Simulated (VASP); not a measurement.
# Bismuth: structure and properties in VASP, part 2 of 2

What structure and properties does PBEsol give Bismuth, and how near are they to the measured ones? The start is a cell from a database of measured crystal structures.

VASP 6.6.1, plane waves and PAW; the level of theory is named at each step.

So far. Step 5 (Band structure (PBEsol)): There is no gap at this level. Step 6 (Density of states (PBEsol)): The finer mesh and the other smearing move the Fermi level by +0.01 eV from the 6×6×6 run, a small shift, which tests the Fermi level alone. Of the states within 0.3 eV of the Fermi level, the largest shares in the PAW spheres are Bi p 44 % and Bi s 7 %. The rest lies in smaller channels or between the spheres. The relaxed cell has a = 4.517, c = 11.754 Å (conventional setting).

The database entry behind the starting cell lists a temperature near 78 K, so it need not match the best structure at ambient conditions.

### 7. Bands along the symmetry lines (PBEsol + SOC) (continued)

Electronic bands along the path, in eV, zero at the Fermi level; # counts the bands kept:

```tsv
point	#5	#6	#7	#8	#9	#10	#11	#12
Γ	-0.71	-0.71	-0.47	-0.47	1.28	1.28	3.47	3.47
0.47 of the way	-0.87	-0.87	-0.50	-0.50	0.59	0.59	2.06	2.06
L	-1.72	-1.72	-0.09	-0.09	0.00	0.00	0.76	0.76
0.47 of the way	-2.58	-2.58	-0.96	-0.96	0.51	0.51	2.87	2.87
B1	-4.15	-4.15	-0.41	-0.41	0.72	0.72	4.86	4.86
jump to B	-4.15	-4.15	-0.41	-0.41	0.72	0.72	4.86	4.86
0.47 of the way	-3.00	-3.00	-0.15	-0.15	0.48	0.48	3.78	3.78
Z	-1.23	-1.23	0.14	0.14	0.37	0.37	1.01	1.01
0.47 of the way	-0.69	-0.69	-0.26	-0.26	0.53	0.53	2.02	2.02
Γ	-0.71	-0.71	-0.47	-0.47	1.28	1.28	3.47	3.47
0.47 of the way	-0.93	-0.93	-0.65	-0.65	0.69	0.69	1.13	1.13
X	-3.12	-3.12	-2.02	-2.02	2.37	2.37	3.78	3.78
jump to Q	-3.12	-3.12	-2.02	-2.02	2.37	2.37	3.78	3.78
0.47 of the way	-3.53	-3.53	-2.33	-2.33	2.75	2.75	3.80	3.80
F	-3.70	-3.70	-2.44	-2.44	2.35	2.35	4.24	4.24
0.47 of the way	-3.55	-3.55	-2.32	-2.32	2.52	2.52	3.99	3.99
P1	-3.10	-3.10	-1.92	-1.92	2.44	2.44	3.77	3.77
0.53 of the way	-2.06	-2.06	-0.93	-0.93	1.26	1.26	2.39	2.39
Z	-1.23	-1.23	0.14	0.14	0.37	0.37	1.01	1.01
jump to L	-1.72	-1.72	-0.09	-0.09	0.00	0.00	0.76	0.76
0.47 of the way	-2.30	-2.30	-1.09	-1.09	1.09	1.09	2.24	2.24
P	-3.10	-3.10	-1.92	-1.92	2.44	2.44	3.77	3.77
```

Force by atom:

```tsv
atom	x (eV/Å)	y (eV/Å)	z (eV/Å)	size
Bi1	0.0000	0.0000	0.0615	0.0615
Bi2	0.0000	0.0000	-0.0615	0.0615
```

At these settings, which differ from those of the relaxation, the cell is under a pressure of 0.7 GPa.

### 8. Independent-particle dielectric function (PBEsol)

This step: PBEsol; plane waves and PAW (Bi_d) (VASP 6.6.1).

LOPTICS sums transitions from filled to empty bands. The mesh is finer than in the run before.

File INCAR:

```
SYSTEM = Bi
PREC = Accurate
ENCUT = 400
EDIFF = 1E-06
NELM = 100
ISMEAR = 1
SIGMA = 0.2
LREAL = .FALSE.
ALGO = Normal
GGA = PS
NBANDS = 31
LORBIT = 11
LWAVE = .FALSE.
LCHARG = .FALSE.
KPAR = 2
LOPTICS = .TRUE.
NEDOS = 1500
CSHIFT = 0.1
```

File POSCAR:

```
Bi
1.0
    2.2584150306      1.3038965259      3.9179563407
   -2.2584150306      1.3038965259      3.9179563407
    0.0000000000     -2.6077930518      3.9179563407
Bi
2
Direct
    0.2351469672      0.2351469672      0.2351469672
    0.7648530328      0.7648530328      0.7648530328
```

File KPOINTS:

```
Automatic mesh
0
Gamma
9 9 9
0 0 0
```

PAW data sets: Bi_d (PBE family, release 64).

The run is started by

```console
$ mpirun -np 2 vasp_std
```

The job ended after 51 s (2 MPI ranks of Intel Xeon Platinum 8259CL at 2.50GHz (Skylake/Cascade Lake), shared host; peak memory 0.68 GiB).

On this mesh force components of up to 0.10 eV/Å appear, so the relaxed positions are not converged with the sampling. The imaginary part turns negative at the lowest energies, an artefact of Methfessel-Paxton occupations outside 0 and 1. These are independent-particle spectra without excitons or local fields, and fine structure depends on the mesh and on CSHIFT. The intraband (Drude) part is not in this spectrum.

This step gave:

```yaml
scf_cycles: 10
bands: 31
irreducible_k_points: 85
free_energy_toten: -8.611 eV
energy_at_zero_smearing: -8.611 eV
fermi_energy: 6.302 eV
pressure: 0.01705 GPa
```

The imaginary dielectric function has structure finer than the step of the table below, so its rows give means over 1 eV, whole bins alone (the curve runs from 0 to 25.0 eV). Peaks (eV: height): xx 0.7: 115; zz 1.3: 78.5.

The imaginary dielectric function by photon energy; means over each step:

```tsv
photon energy (eV)	xx	zz
1	85.1	65.6
2	24.4	41.1
3	5.23	7.46
4	2.79	3.09
5	4.37	3.82
6	3.90	3.92
7	3.48	3.88
8	1.70	2.06
9	1.18	1.20
10	0.955	1.08
11	0.784	0.841
12	0.655	0.709
13	0.601	0.626
14	0.448	0.529
15	0.406	0.415
16	0.388	0.352
17	0.234	0.249
18	0.129	0.126
19	0.0832	0.0798
20	0.0542	0.0502
21	0.0390	0.0332
22	0.0347	0.0309
23	0.192	0.223
24	0.295	0.299
```

Table of real dielectric function by photon energy:

```tsv
photon energy (eV)	xx	zz
0	81.2	70.2
1	20.2	50.1
2	-27.3	-32.1
3	-7.88	-12.2
4	-3.14	-4.80
5	1.06	-0.121
6	-1.28	-1.56
7	-1.95	-2.46
8	-1.83	-2.29
9	-1.33	-1.64
10	-0.790	-0.888
11	-0.413	-0.572
12	-0.342	-0.514
13	-0.0712	-0.128
14	0.0939	-0.0396
15	0.0641	-0.0779
16	0.0830	0.0335
17	0.208	0.131
18	0.339	0.261
19	0.456	0.384
20	0.560	0.511
21	0.658	0.611
22	0.782	0.755
23	1.03	1.01
24	0.759	0.720
```

Force by atom:

```tsv
atom	x (eV/Å)	y (eV/Å)	z (eV/Å)	size
Bi1	0.0000	0.0000	0.0985	0.0985
Bi2	0.0000	0.0000	-0.0985	0.0985
```

### 9. Vibrations at Γ (PBEsol)

Zone-centre modes test whether the atoms sit at a minimum within this cell. IBRION = 8 takes the force constants from linear response, which needs tightly converged orbitals.

File INCAR:

```
SYSTEM = Bi
PREC = Accurate
ENCUT = 400
EDIFF = 1E-08
NELM = 100
ISMEAR = 1
SIGMA = 0.2
LREAL = .FALSE.
ALGO = Normal
GGA = PS
NBANDS = 21
LORBIT = 11
LWAVE = .FALSE.
LCHARG = .FALSE.
KPAR = 2
IBRION = 8
ISIF = 2
```

POSCAR is that of step 8.

File KPOINTS:

```
Automatic mesh
0
Gamma
10 10 10
0 0 0
```

The run is started by

```console
$ mpirun -np 2 vasp_std
```

Run time: 8.5 min. Hardware: 2 MPI ranks; peak memory 1.8 GiB.

Energies printed during the response cycles are not total energies of the cell.

This step gave:

| Item | Value |
| --- | --- |
| bands | 21 |
| irreducible k-points | 116 |
| pressure of the cell | 0.01447 GPa |
| largest force of the cell | 0.09887 eV/Å |
| Fermi energy | 6.312 eV |

Modes at Γ:

```tsv
mode	frequency (cm⁻¹)	symmetry
1	0.0	acoustic
2	0.0	acoustic
3	0.0	acoustic
4	74.0	Eg
5	74.0	Eg
6	104.3	A1g
```

Displacements in mode 4 (74.0 cm⁻¹), the largest set to 1:
```
Bi1  1.00  0.00  0.00
Bi2 -1.00  0.00  0.00
```

Displacements in mode 6 (104.3 cm⁻¹), the largest set to 1:
```
Bi1  0.00  0.00 -1.00
Bi2  0.00  0.00  1.00
```

The three acoustic modes come out at zero, and all others are real. By the characters of their eigenvectors the optical modes sort into (cm⁻¹) Raman active: Eg 74, A1g 104. With a centre of inversion no mode is active in both.

### 10. What came out

```yaml
relaxed_volume: 34.61 Å³/atom
relaxed_conventional_cell_a_b_c: 4.517, 4.517, 11.754 Å; angles 90.0, 90.0, 120.0°
space_group_after_relaxing_within_0p02_a: R-3m (No. 166)
band_gap: none, a metal
dos_at_the_fermi_level: 9.8e-4 states/eV/cell
band_gap_pbesol_soc: none; bands overlap by 0.14 eV
highest_zone_centre_mode: 104 cm⁻¹
```

With PBEsol, Bismuth relaxes to 34.61 Å³/atom in space group R-3m (held by the symmetry of the run) and comes out as a metal. Against the listed cell the volume lies -1.3 % (a -0.4 %, c -0.5 %). Band structure (PBEsol): Of the bands kept, 2 cross the Fermi level on this path. Bands along the symmetry lines (PBEsol + SOC): Of the bands kept, 2 cross the Fermi level on this path (spinor bands, one electron each). Vibrations at Γ (PBEsol): The highest mode in this list at Γ lies at 104.3 cm⁻¹. LASPH was switched on together with spin-orbit coupling, so shifts put down to the coupling hold both changes. The k-sampling is coarse for a metal, so the Fermi level, pressures and the shape of the cell carry errors. Modes at Γ alone can't show that the crystal is stable at other wave vectors. No search among competing phases was made. All values are for a static lattice at zero temperature.

Computed beside measured:

| quantity | measured | PBEsol |
| --- | --- | --- |
| Raman mode, Eg (cm⁻¹) | 69 | 74 (+7.3 %) |
| Raman mode, A1g (cm⁻¹) | 94.5 | 104 (+10.4 %) |

Measured values from pmc:9323643 (2022).

Verdict: The Raman mode is off by +7.3 %: a clear miss. The Raman mode is off by +10.4 %: a clear miss. The grades are ours: good and fair within 3 and 7 % for the Raman mode. Zero-point motion and thermal expansion are not in the computed Raman mode.

[Lines on the potential files, build, host, timing and source positions are cut from VASP's logs without a mark.]

[Logs are printed without paths, hosts, clocks, repeated set-up lines and the standing remarks that a program may print on its own settings, such as how far it seeks lower states.]

[Hosts, paths, dates, database ids (printed as entryN), source tags and the programs' standing remarks are cut or masked in the printed files.]

[A measured line is paired with the nearest computed mode of its activity, which favours agreement.]

[In band tables of VASP the shares of atoms and orbitals are scaled to a sum of 1 inside the atoms' spheres.]
